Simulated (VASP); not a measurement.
## BN (wurtzite): computed properties

All values below come from r2SCAN meta-GGA, VASP's PBE PAW potentials (set 64) (plane waves; VASP 6.6.1).

```yaml
space_group: P6_3mc (186)
cell: a = 2.5463 Å, b = 2.5463 Å, c = 4.2116 Å, α = 90.00°, β = 90.00°, γ = 120.00°
volume_per_atom: 5.91 Å³/atom
band gap (over mesh and band path): 5.72 eV
smallest direct gap (over mesh and band path): 8.96 eV
band_edge_character: indirect, Γ to K
density: 3.49 g/cm³
mean ε∞ (independent particles): 4.42
```

```xyz
4
Lattice="1.2732 -2.2052 0.0000 1.2732 2.2052 0.0000 0.0000 0.0000 4.2116" Properties=species:S:1:pos:R:3 pbc="T T T"
B      1.2732    -0.7351     2.1068
B      1.2732     0.7351     0.0009
N      1.2732    -0.7351     3.6843
N      1.2732     0.7351     1.5784
```

Measured: a 2.550 Å (computed value slightly smaller), c 4.200 Å (computed value off by +0.3 %), as given by K. Doll et al., Physical Review B (2008), arXiv:0810.5476. The calculation is for a static lattice, while the measured a, c hold thermal and zero-point effects. These usually expand a lattice, so they may account for some of the difference in a. Published measurements of c for this phase scatter by more than the difference seen here, so it doesn't show that the computed c is too long.

The compound is BN in the wurtzite structure, a metastable high-pressure form. It was relaxed first. Symmetry was kept, so distortions that lower it aren't found.
